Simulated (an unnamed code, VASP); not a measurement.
**CsH: VASP beside the unnamed code**

Aim: how closely do two programs agree when they are given the same cell, functional and k mesh? The cell is taken from a series of runs on this material, whose earlier steps may have relaxed, scaled, displaced or heated it; both programs get it as it stands.

Method: plane waves, with VASP 6.6.1 beside it; PBEsol, in the unnamed code.

## 1. The structure

The structure is cubic, space group Fm-3m (No. 225). The conventional cell has a = 6.246 Å, b = 6.246 Å, c = 6.246 Å, α = 90.00°, β = 90.00°, γ = 90.00°. Nearest to Cs lie 6 H at 3.12 Å. H has 6 Cs at 3.12 Å nearest. Farther neighbours are not listed.

Coordinates:

```xyz
2
Lattice="0.0000 3.1228 3.1228 3.1228 0.0000 3.1228 3.1228 3.1228 0.0000" Properties=species:S:1:pos:R:3 pbc="T T T"
Cs    0.0000    0.0000    0.0000
H     3.1228    3.1228    3.1228
```

## 2. VASP: relaxation of cell and atoms, PBEsol

The relaxed volume is the usual yardstick between codes: in a stiff, nearly cubic crystal its relative difference is about their pressure difference at one cell divided by the bulk modulus.

Lines of VASP's logs that name or quote its potential files are left out.

INCAR reads:

```
SYSTEM = CsH
PREC = Accurate
ENCUT = 500
EDIFF = 1E-07
NELM = 120
ISMEAR = 0
SIGMA = 0.01
LREAL = .FALSE.
ALGO = Normal
GGA = PS
NBANDS = 11
LORBIT = 11
LWAVE = .FALSE.
LCHARG = .FALSE.
ISIF = 3
IBRION = 2
NSW = 80
EDIFFG = -0.005
LASPH = .TRUE.
GGA_COMPAT = .FALSE.
NELMIN = 4
EFERMI = MIDGAP
```

POSCAR reads:

```
CsH
1.0
    0.0000000000      3.1227710000      3.1227710000
    3.1227710000      0.0000000000      3.1227710000
    3.1227710000      3.1227710000      0.0000000000
Cs H
1 1
Direct
    0.0000000000      0.0000000000      0.0000000000
    0.5000000000      0.5000000000      0.5000000000
```

KPOINTS reads:

```
Automatic mesh
0
Gamma
8 8 8
0 0 0
```

The projector-augmented-wave data sets are Cs_sv and H (PBE family, release 64).

Launch:

```
> mpirun -np 1 vasp_std
```

Numbers of over 12 decimals in the logs are rounded to 6 here.

Log:

```text
[banner, memory and clock lines left out]
running    1 mpi-ranks, on    1 nodes
 distrk:  each k-point on    1 cores,    1 groups
 distr:  one band on    1 cores,    1 groups

 POSCAR found type information on POSCAR CsH
 POSCAR found :  2 types and       2 ions
|                                                                             |
|               ----> ADVICE to this user running VASP <----                  |
|                                                                             |
|     You enforced a specific xc type in the INCAR file but a different       |
|     [... a line on the potential file left out ...]
|     I HOPE YOU KNOW WHAT YOU ARE DOING!                                     |
|                                                                             |

 LDA part: xc-table for (Slater+PW92), standard interpolation
 POSCAR, INCAR and KPOINTS ok, starting setup
 FFT: planning ... GRIDC
 FFT: planning ... GRID_SOFT
 FFT: planning ... GRID
 WAVECAR not read
 entering main loop
       N       E                     dE             d eps       ncg     rms          rms(c)
DAV:   1     0.451809313934E+02    0.45181E+02   -0.42538E+03   638   0.740E+02
DAV:   2    -0.162623654781E+01   -0.46807E+02   -0.44248E+02   779   0.119E+02
DAV:   3    -0.531297959393E+01   -0.36867E+01   -0.36810E+01   773   0.370E+01
DAV:   4    -0.534360286096E+01   -0.30623E-01   -0.30621E-01   732   0.386E+00
DAV:   5    -0.534372166105E+01   -0.11880E-03   -0.11880E-03   786   0.247E-01    0.349E+00
DAV:   6    -0.470561823649E+01    0.63810E+00   -0.52060E-01   689   0.308E+00    0.147E+00
DAV:   7    -0.457341975488E+01    0.13220E+00   -0.53918E-01   720   0.283E+00    0.609E-01
DAV:   8    -0.459385734128E+01   -0.20438E-01   -0.63768E-02   668   0.116E+00    0.332E-01
DAV:   9    -0.458827618469E+01    0.55812E-02   -0.11395E-02   753   0.502E-01    0.347E-02
DAV:  10    -0.458847471762E+01   -0.19853E-03   -0.18881E-03   682   0.178E-01    0.291E-02
DAV:  11    -0.458854247728E+01   -0.67760E-04   -0.21668E-04   689   0.680E-02    0.200E-02
DAV:  12    -0.458852868642E+01    0.13791E-04   -0.44918E-05   769   0.331E-02    0.145E-03
DAV:  13    -0.458852958623E+01   -0.89981E-06   -0.49450E-06   698   0.971E-03    0.128E-03
DAV:  14    -0.458852971171E+01   -0.12549E-06   -0.46027E-08   745   0.125E-03    0.589E-04
DAV:  15    -0.458852970359E+01    0.81279E-08   -0.27959E-09   412   0.279E-04
   1 F= -.45885297E+01 E0= -.45885297E+01  d E =-.458853E+01
 curvature:   0.00 expect dE= 0.000E+00 dE for cont linesearch  0.000E+00
 trial: gam= 0.00000 g(F)=  0.375E-62 g(S)=  0.436E-04 ort = 0.000E+00 (trialstep = 0.100E+01)
 search vector abs. value=  0.436E-04
 bond charge predicted
       N       E                     dE             d eps       ncg     rms          rms(c)
DAV:   1    -0.458874061748E+01   -0.21091E-03   -0.35980E-03   647   0.315E-01    0.546E-02
DAV:   2    -0.458860641064E+01    0.13421E-03   -0.17242E-04   653   0.676E-02    0.252E-02
DAV:   3    -0.458856752682E+01    0.38884E-04   -0.13502E-04   667   0.586E-02    0.552E-03
DAV:   4    -0.458856668342E+01    0.84339E-06   -0.78190E-07   697   0.659E-03    0.255E-03
DAV:   5    -0.458856635780E+01    0.32562E-06   -0.18548E-07   668   0.245E-03    0.623E-04
DAV:   6    -0.458856641696E+01   -0.59162E-07   -0.75757E-09   355   0.479E-04
   2 F= -.45885664E+01 E0= -.45885664E+01  d E =-.367134E-04
 trial-energy change:   -0.000037  1 .order   -0.000037   -0.000044   -0.000030
 step:   3.2119(harm=  3.2119)  dis= 0.00000  next Energy=    -4.588600 (dE=-0.700E-04)
 bond charge predicted
       N       E                     dE             d eps       ncg     rms          rms(c)
DAV:   1    -0.458945182018E+01   -0.88546E-03   -0.17577E-02   638   0.695E-01    0.121E-01
DAV:   2    -0.458879522683E+01    0.65659E-03   -0.83999E-04   644   0.149E-01    0.557E-02
DAV:   3    -0.458860562492E+01    0.18960E-03   -0.65852E-04   658   0.129E-01    0.122E-02
DAV:   4    -0.458860346767E+01    0.21573E-05   -0.37723E-06   688   0.145E-02    0.562E-03
DAV:   5    -0.458860283719E+01    0.63048E-06   -0.90216E-07   668   0.541E-03    0.137E-03
DAV:   6    -0.458860296502E+01   -0.12783E-06   -0.37839E-08   554   0.106E-03    0.579E-04
DAV:   7    -0.458860297290E+01   -0.78811E-08   -0.10598E-08   390   0.650E-04
   3 F= -.45886030E+01 E0= -.45886030E+01  d E =-.732693E-04
 curvature:  -1.61 expect dE=-0.236E-06 dE for cont linesearch -0.236E-06
 trial: gam=-0.05464 g(F)=  0.111E-61 g(S)=  0.147E-06 ort = 0.253E-05 (trialstep = 0.144E+01)
 search vector abs. value=  0.594E-09
 reached required accuracy - stopping structural energy minimisation
```

Parts of OUTCAR (step 2):

```text
ion  position               nearest neighbor table
   1  0.000  0.000  0.000-
   2  0.500  0.500  0.500-

  LATTYP: Found a face centered cubic cell.
 ALAT       =     6.2455420000

 Subroutine GETGRP returns: Found 48 space group operations
 (whereof 48 operations were pure point group operations)

The static configuration has the point symmetry O_h .

 Found     29 irreducible k-points:

   k-points           NKPTS =     29   k-points in BZ     NKDIM =     29   number of bands    NBANDS=     11

   dimension x,y,z NGX =    32 NGY =   32 NGZ =   32
   dimension x,y,z NGXF=    64 NGYF=   64 NGZF=   64

   ENCUT  =  500.0 eV  36.75 Ry    6.06 a.u.   8.05  8.05  8.05*2*pi/ulx,y,z

   NELECT =      10.0000    total number of electrons

 k-points in reciprocal lattice and weights: Automatic mesh
   0.00000000  0.00000000  0.00000000       0.002
   0.12500000  0.00000000  0.00000000       0.016
   0.25000000  0.00000000  0.00000000       0.016
   0.37500000  0.00000000  0.00000000       0.016
   0.50000000  0.00000000  0.00000000       0.008
   0.12500000  0.12500000  0.00000000       0.012
   0.25000000  0.12500000  0.00000000       0.047
   0.37500000  0.12500000  0.00000000       0.047
   0.50000000  0.12500000  0.00000000       0.047
[...]
-0.37500000  0.50000000  0.12500000       0.023
  -0.25000000  0.50000000  0.25000000       0.012

 average (electrostatic) potential at core
       1 -50.4912       2 -32.3469

 E-fermi :   1.3611

 k-point     1 :       0.0000    0.0000    0.0000
  band No.  band energies     occupation
      1     -21.1515      2.00000
      2      -7.5290      2.00000
      3      -7.5290      2.00000
      4      -7.5290      2.00000
      5      -1.5781      2.00000
      6       5.4472      0.00000
      7       5.4472      0.00000
      8       5.4472      0.00000
      9       6.3333      0.00000
     10       7.3300      0.00000
    ...

 k-point     2 :       0.1250    0.0000    0.0000
  band No.  band energies     occupation
      1     -21.1374      2.00000
      2      -7.6998      2.00000
      3      -7.5454      2.00000
      4      -7.5454      2.00000
      5      -1.3104      2.00000
      6       4.9353      0.00000
      7       5.5687      0.00000
      8       5.5687      0.00000
      9       6.1149      0.00000
     10       6.9803      0.00000
    ...

 k-point     3 :       0.2500    0.0000    0.0000
  band No.  band energies     occupation
      1     -21.1029      2.00000
      2      -8.0707      2.00000
      3      -7.5845      2.00000
      4      -7.5845      2.00000
      5      -0.6781      2.00000
      6       3.8192      0.00000
      7       5.4831      0.00000
      8       5.4831      0.00000
      9       6.2773      0.00000
     10       7.0720      0.00000
    ...

  Total        0.0014238      0.0014238      0.0014238     -0.0000000      0.0000000      0.0000000
  in kB        0.0372409      0.0372409      0.0372409     -0.0000000      0.0000000      0.0000000
  external PRESSURE =       0.0372409 kB  Pullay stress =       0.0000000 kB

  energy-cutoff  :      500.00
  volume of cell :       61.25
      direct lattice vectors                 reciprocal lattice vectors
     0.000000000  3.128709243  3.128709243    -0.159810312  0.159810312  0.159810312
     3.128709243  0.000000000  3.128709243     0.159810312 -0.159810312  0.159810312
     3.128709243  3.128709243  0.000000000     0.159810312  0.159810312 -0.159810312

 POSITION                                       TOTAL-FORCE (eV/Angst)
 -----------------------------------------------------------------------------------
      0.00000      0.00000      0.00000        -0.000000      0.000000      0.000000
      3.12871      3.12871      3.12871         0.000000     -0.000000     -0.000000
 -----------------------------------------------------------------------------------
    total drift:                                0.000000     -0.000000     -0.000000

  FREE ENERGIE OF THE ION-ELECTRON SYSTEM (eV)
  ---------------------------------------------------
  free  energy   TOTEN  =        -4.5886029729 eV

  energy  without entropy=       -4.5886029729  energy(sigma->0) =       -4.58860297

 reached required accuracy - stopping structural energy minimisation

 total charge
# of ion       s       p       d       tot
------------------------------------------
    1        1.851   4.680   0.040   6.571
    2        0.478   0.000   0.000   0.479
--------------------------------------------------
tot          2.330   4.680   0.040   7.050

[... 3 further parts left out ...]
```

CONTCAR:

```
CsH
   1.00000000000000
     0.0000000000000000    3.1287092429047800    3.1287092429047800
     3.1287092429047800    0.0000000000000000    3.1287092429047800
     3.1287092429047800    3.1287092429047800    0.0000000000000000
  Cs              H
     1     1
Direct
     0.0000000000000000    0.0000000000000000    0.0000000000000000
     0.5000000000000000    0.5000000000000000    0.5000000000000000
```

## 3. The unnamed code: relaxation of cell and atoms, PBEsol

Unnamed-code runs on norm-conserving files, of PseudoDojo where its log says so.

The same cell, functional and mesh now go to the unnamed code, which takes its cutoff from its data sets.

input.yaml reads:

```yaml
crystal:
  lattice:
    - [0.0, 3.1227706349, 3.1227706349]
    - [3.1227706349, 0.0, 3.1227706349]
    - [3.1227706349, 3.1227706349, 0.0]
  atoms:
    - { symbol: Cs, position: [0.0, 0.0, 0.0] }
    - { symbol: H, position: [0.5, 0.5, 0.5] }
kpoints:
  mp_grid: { grid: [8, 8, 8] }
hamiltonian:
  xc: pbesol
  pseudopotentials: { kind: nc, accuracy: standard }
scf:
  occupations: { method: fixed }
output:
  forces: true
  stress: true
  eigenvalues: true
relax:
  adjacent_minimum: "off"
  f_tol: 0.001
  max_steps: 60
  cell: { stress_tol: 0.01 }
```

Launch:

```
> dft run input.yaml --threads 4 --pin off --max-ram 7168MiB --backend cpu --events-out ev --progress --plain --runs-dir out
```

Log:

```text
Engine: dft, aarch64-unknown-linux-gnu
Pseudopotentials: kind: nc
Pseudopotential: Cs, nc, valence charge 9, recommended cutoff 680.284656 eV (normal), Cs.nc.paw (PseudoDojo's, or run here from an input of PseudoDojo's; its table is named by hamiltonian.pseudopotentials.accuracy)
Pseudopotential: H, nc, valence charge 1, recommended cutoff 979.609905 eV (normal), H.nc.paw (PseudoDojo's, or run here from an input of PseudoDojo's; its table is named by hamiltonian.pseudopotentials.accuracy)
Functional definition: PBEsol
  exchange = pbesol_x
  correlation = pbesol_c
Crystal: 2 atoms, lattice volume = 60.905 Å³
Basis set: ecut = 979.609905 eV, 4279 PW (Γ), exchange–correlation on 96×96×96 points (8 copies of the dense FFT grid, shifted against one another)
Bands: 9, of which v1, the nominal top of the filled ones, is band 5 counted from 1 (4 counted from 0)
Symmetry: 48 space group operations
Space group: Fm-3m (ITA 225), of the structure as read, at distance tolerance 3.9e-5 Å
k-points: 29 of 512
Non-local potential: Cs, projectors of the file, l = 0: 2, l = 1: 2, l = 2: 2, l = 3: 2
Non-local potential: H, projectors of the file, l = 0: 2, l = 1: 1
Initial density: superposition of atomic densities (chi_scale 0.1, normalization cell, long waves kept (reshape's long-wave potential 0.00 eV rms))
Initial wavefunctions: pseudopotential atomic-orbital guess
Functional: x = pbesol(κ = 0.804, μ = 0.123457), c = pbesol(β = 0.046)
SCF iter   1: F=—  HF=-652.500619 eV  |F-HF|=—  |Δ(HF+E_count)|=         —  Δρ=3.82e-2  dr2=1.51e0  ethr=3.10e-3  ⟨swp⟩=5.4  Hψ=1788  notcnv=0  defer=47
preconditioner: auto → none  [insulator: Δε(μ)=3.386 eV  Ē_g=11.270 eV  n_scr=14 (ndim 8)  ℏωp=13.5 eV  f_vac=0.000  ε∞_Penn≈2.4]
SCF iter   2: F=—  HF=-651.948236 eV  |F-HF|=—  |Δ(HF+E_count)|=   5.52e-1  Δρ=5.83e-3  dr2=3.70e-2  ethr=3.10e-3  ⟨swp⟩=3.2  Hψ=665  notcnv=0  defer=51
SCF iter   3: F=—  HF=-651.954994 eV  |F-HF|=—  |Δ(HF+E_count)|=   6.76e-3  Δρ=3.08e-3  dr2=4.91e-3  ethr=3.70e-4  ⟨swp⟩=2.7  Hψ=640  notcnv=0  defer=53
SCF iter   4: F=—  HF=-651.959684 eV  |F-HF|=—  |Δ(HF+E_count)|=   4.69e-3  Δρ=4.44e-4  dr2=1.53e-4  ethr=4.91e-5  ⟨swp⟩=3.5  Hψ=435  notcnv=0  defer=53
SCF iter   5: F=—  HF=-651.959787 eV  |F-HF|=—  |Δ(HF+E_count)|=   1.02e-4  Δρ=7.77e-5  dr2=2.94e-6  ethr=1.53e-6  ⟨swp⟩=2.1  Hψ=453  notcnv=0  defer=53
SCF iter   6: F=—  HF=-651.959770 eV  |F-HF|=—  |Δ(HF+E_count)|=   1.71e-5  Δρ=1.77e-5  dr2=2.14e-7  ethr=2.94e-8  ⟨swp⟩=2.6  Hψ=440  notcnv=0  defer=52
SCF iter   7: F=-651.959769 eV  HF=-651.959769 eV  |F-HF|=6.62e-9  |Δ(HF+E_count)|=   4.91e-8  Δρ=5.03e-6  dr2=1.27e-8  ethr=1.00e-9  ⟨swp⟩=12.3  Hψ=2749  notcnv=0
SCF 1 converged in 7 iterations: F = -651.959769 eV  dr2 = 1.27e-8
relax step   1: F+E_penalty+E_count = -651.95976945 eV  Δ(F+E_penalty+E_count) = +0.000e0 eV  max|allowed force component| = 1.007e-30 eV/Å  Δτ_max = 0.0000 Å  P = +0.026 GPa  Ω = 60.905 Å³  (7 SCF iters, dr2 threshold 1.00e-7 eV, accepted)
[...]
relax step   2: F+E_penalty+E_count = -651.95977517 eV  Δ(F+E_penalty+E_count) = -5.729e-6 eV  max|allowed force component| = 6.615e-31 eV/Å  Δτ_max = 0.0000 Å  P = +0.013 GPa  Ω = 60.980 Å³  energy of the carried Pulay correction = -3.356e-6 eV  (4 SCF iters, dr2 threshold 1.63e-9 eV, accepted)
[...]
relax step   3: F+E_penalty+E_count = -651.95977484 eV  Δ(F+E_penalty+E_count) = +3.346e-7 eV  max|allowed force component| = 5.033e-31 eV/Å  Δτ_max = 0.0000 Å  P = -0.000 GPa  Ω = 61.059 Å³  energy of the carried Pulay correction = -6.883e-6 eV  (5 SCF iters, dr2 threshold 4.28e-10 eV, accepted)
[...]
relax step   4: F+E_penalty+E_count = -651.95978351 eV  Δ(F+E_penalty+E_count) = -8.671e-6 eV  max|allowed force component| = 5.259e-31 eV/Å  Δτ_max = 0.0000 Å  P = +0.000 GPa  Ω = 61.059 Å³  stress off target by 1.19e-5 GPa  SCF on the basis re-selected at this cell (its energy is not comparable with the rows above)  (8 SCF iters)
basis re-selected at this cell: Δ(F+E_penalty+E_count) = -8.671e-6 eV, ΔP = +0.000 GPa vs the last step (what re-selecting the basis moved, of the pressure what is left beyond the Pulay correction that the steps carried, after the strain that the cell walked since its last selection, with what the two solves' SCF thresholds leave and, on support functions, any second-order correction that the steps lacked; it is no m [...]
SCF converged after 8 iterations
Free energy (F): -651.959784 eV
Harris-Foulkes:  -651.959784 eV  (|F-HF|=0.00e0)
Internal energy: -651.959784 eV  (E = F + TS)
E sigma→0 (E₀):  -651.959784 eV
Fermi energy:    3.747791 eV
--- Per-component energies (eV) ---
  E_band       = -56.340561
  E_kinetic    = 154.784437
  E_local      = -326.921430  (includes V_loc(G=0)·N_el)
  E_nonlocal   = 88.464644
  E_hartree    = 82.851704
  E_xc         = -195.508437
  E_vxc        = -138.371619  (∫ρ·V_xc dr)
  E_ewald      = -455.630701
  E_smearing   = -0.000000  (= −TS)
  E_closure    = 0.000000  (closes the sum)
  Σ components = -651.959784   (vs F -651.959784, Δ=0.00e0)
--- Forces (eV/Å), atoms counted from 1 ---
  atom   1  Cs    -0.00000000     0.00000000    -0.00000000
  atom   2  H      0.00000000    -0.00000000    -0.00000000
  max |Σ_I F_I| component: 9.20e-31 eV/Å
--- Stress (GPa, compression-positive) ---
        0.000012      -0.000000      -0.000000
       -0.000000       0.000012       0.000000
       -0.000000       0.000000       0.000012
  P = ⅓ Tr σ = 0.0000 GPa (0.000 kbar)
--- Band table (eV; the first three rows and the last of 29) ---
  k-point 0: bands = ["-17.7353", "-4.1017", "-4.1017", "-4.1017", "1.8411", "8.8798", "8.8798", "8.8798", "9.7695"]
  k-point 1: bands = ["-17.7210", "-4.2738", "-4.1182", "-4.1182", "2.1095", "8.3479", "8.9954", "8.9954", "9.5096"]
  k-point 2: bands = ["-17.6862", "-4.6474", "-4.1575", "-4.1575", "2.7415", "7.2307", "8.9038", "8.9038", "9.6221"]
  k-point 28: bands = ["-17.6040", "-4.7017", "-4.7017", "-4.4829", "2.8966", "7.8450", "7.8450", "8.8656", "12.3054"]
--- Relaxed structure (3 steps of the walk, 3 accepted, 1 SCFs on fresh bases) ---
  F+E_penalty+E_count = -651.95978351 eV   max|allowed force component| = 5.259e-31 eV/Å   (the final SCF, on the basis selected at the relaxed cell)
  cell:  # Å, volume = 61.0589 Å³
    - [0, 3.125406, 3.125406]
    - [3.125406, 0, 3.125406]
    - [3.125406, 3.125406, 0]
  atoms:
    - { symbol: Cs, position: [0, 0, 0] }
    - { symbol: H, position: [0.5, 0.5, 0.5] }
```

Elapsed: 5.1 s, on 4 threads of Arm Neoverse V1, shared host.

In the SCF lines HF is the Harris–Foulkes energy and dr2 the Hartree energy of the density residual, in eV; the loop may stop once dr2 is under the threshold and the program's other checks hold. Hψ counts applications of the Hamiltonian.

## 4. Differences

Known differences besides the potentials themselves: fixed occupations in the unnamed code, narrow Gaussian smearing in VASP; the cutoff is 979.61 eV in the unnamed code and 500 eV in VASP; the unnamed code adds a Pulay correction to the stress that steers its cell, VASP none. Total energies have different zeros and are not compared.

The two programs side by side:

```tsv
quantity	unnamed code	VASP	difference
volume (Å³)	61.06	61.25	-0.32 %
edge a after relaxation, in the typed setting (Å)	4.420	4.425	-0.11 %
```

## 5. What came out

```
difference in volume (relaxation of cell and atoms, PBEsol) : -0.32 %
```

**Reading.** The difference in volume is -0.32 % (relaxation of cell and atoms, PBEsol), within the 1.2 % picked in this series as the mark of a large difference, as far as the stopping tolerances let one tell. Such differences can come from data sets, numerical settings and the points named under the comparisons, not from the functional's error against experiment.

[Lines on the potential files, build, host, timing and source positions are cut from VASP's logs without a mark.]

[Logs are printed without paths, hosts, clocks, repeated set-up lines and the standing remarks that a program may print on its own settings, such as how far it seeks lower states.]

[Hosts, paths, dates, database ids (printed as entryN), source tags and the programs' standing remarks are cut or masked in the printed files.]

[VASP runs that did not converge can be left out without a line of their own.]
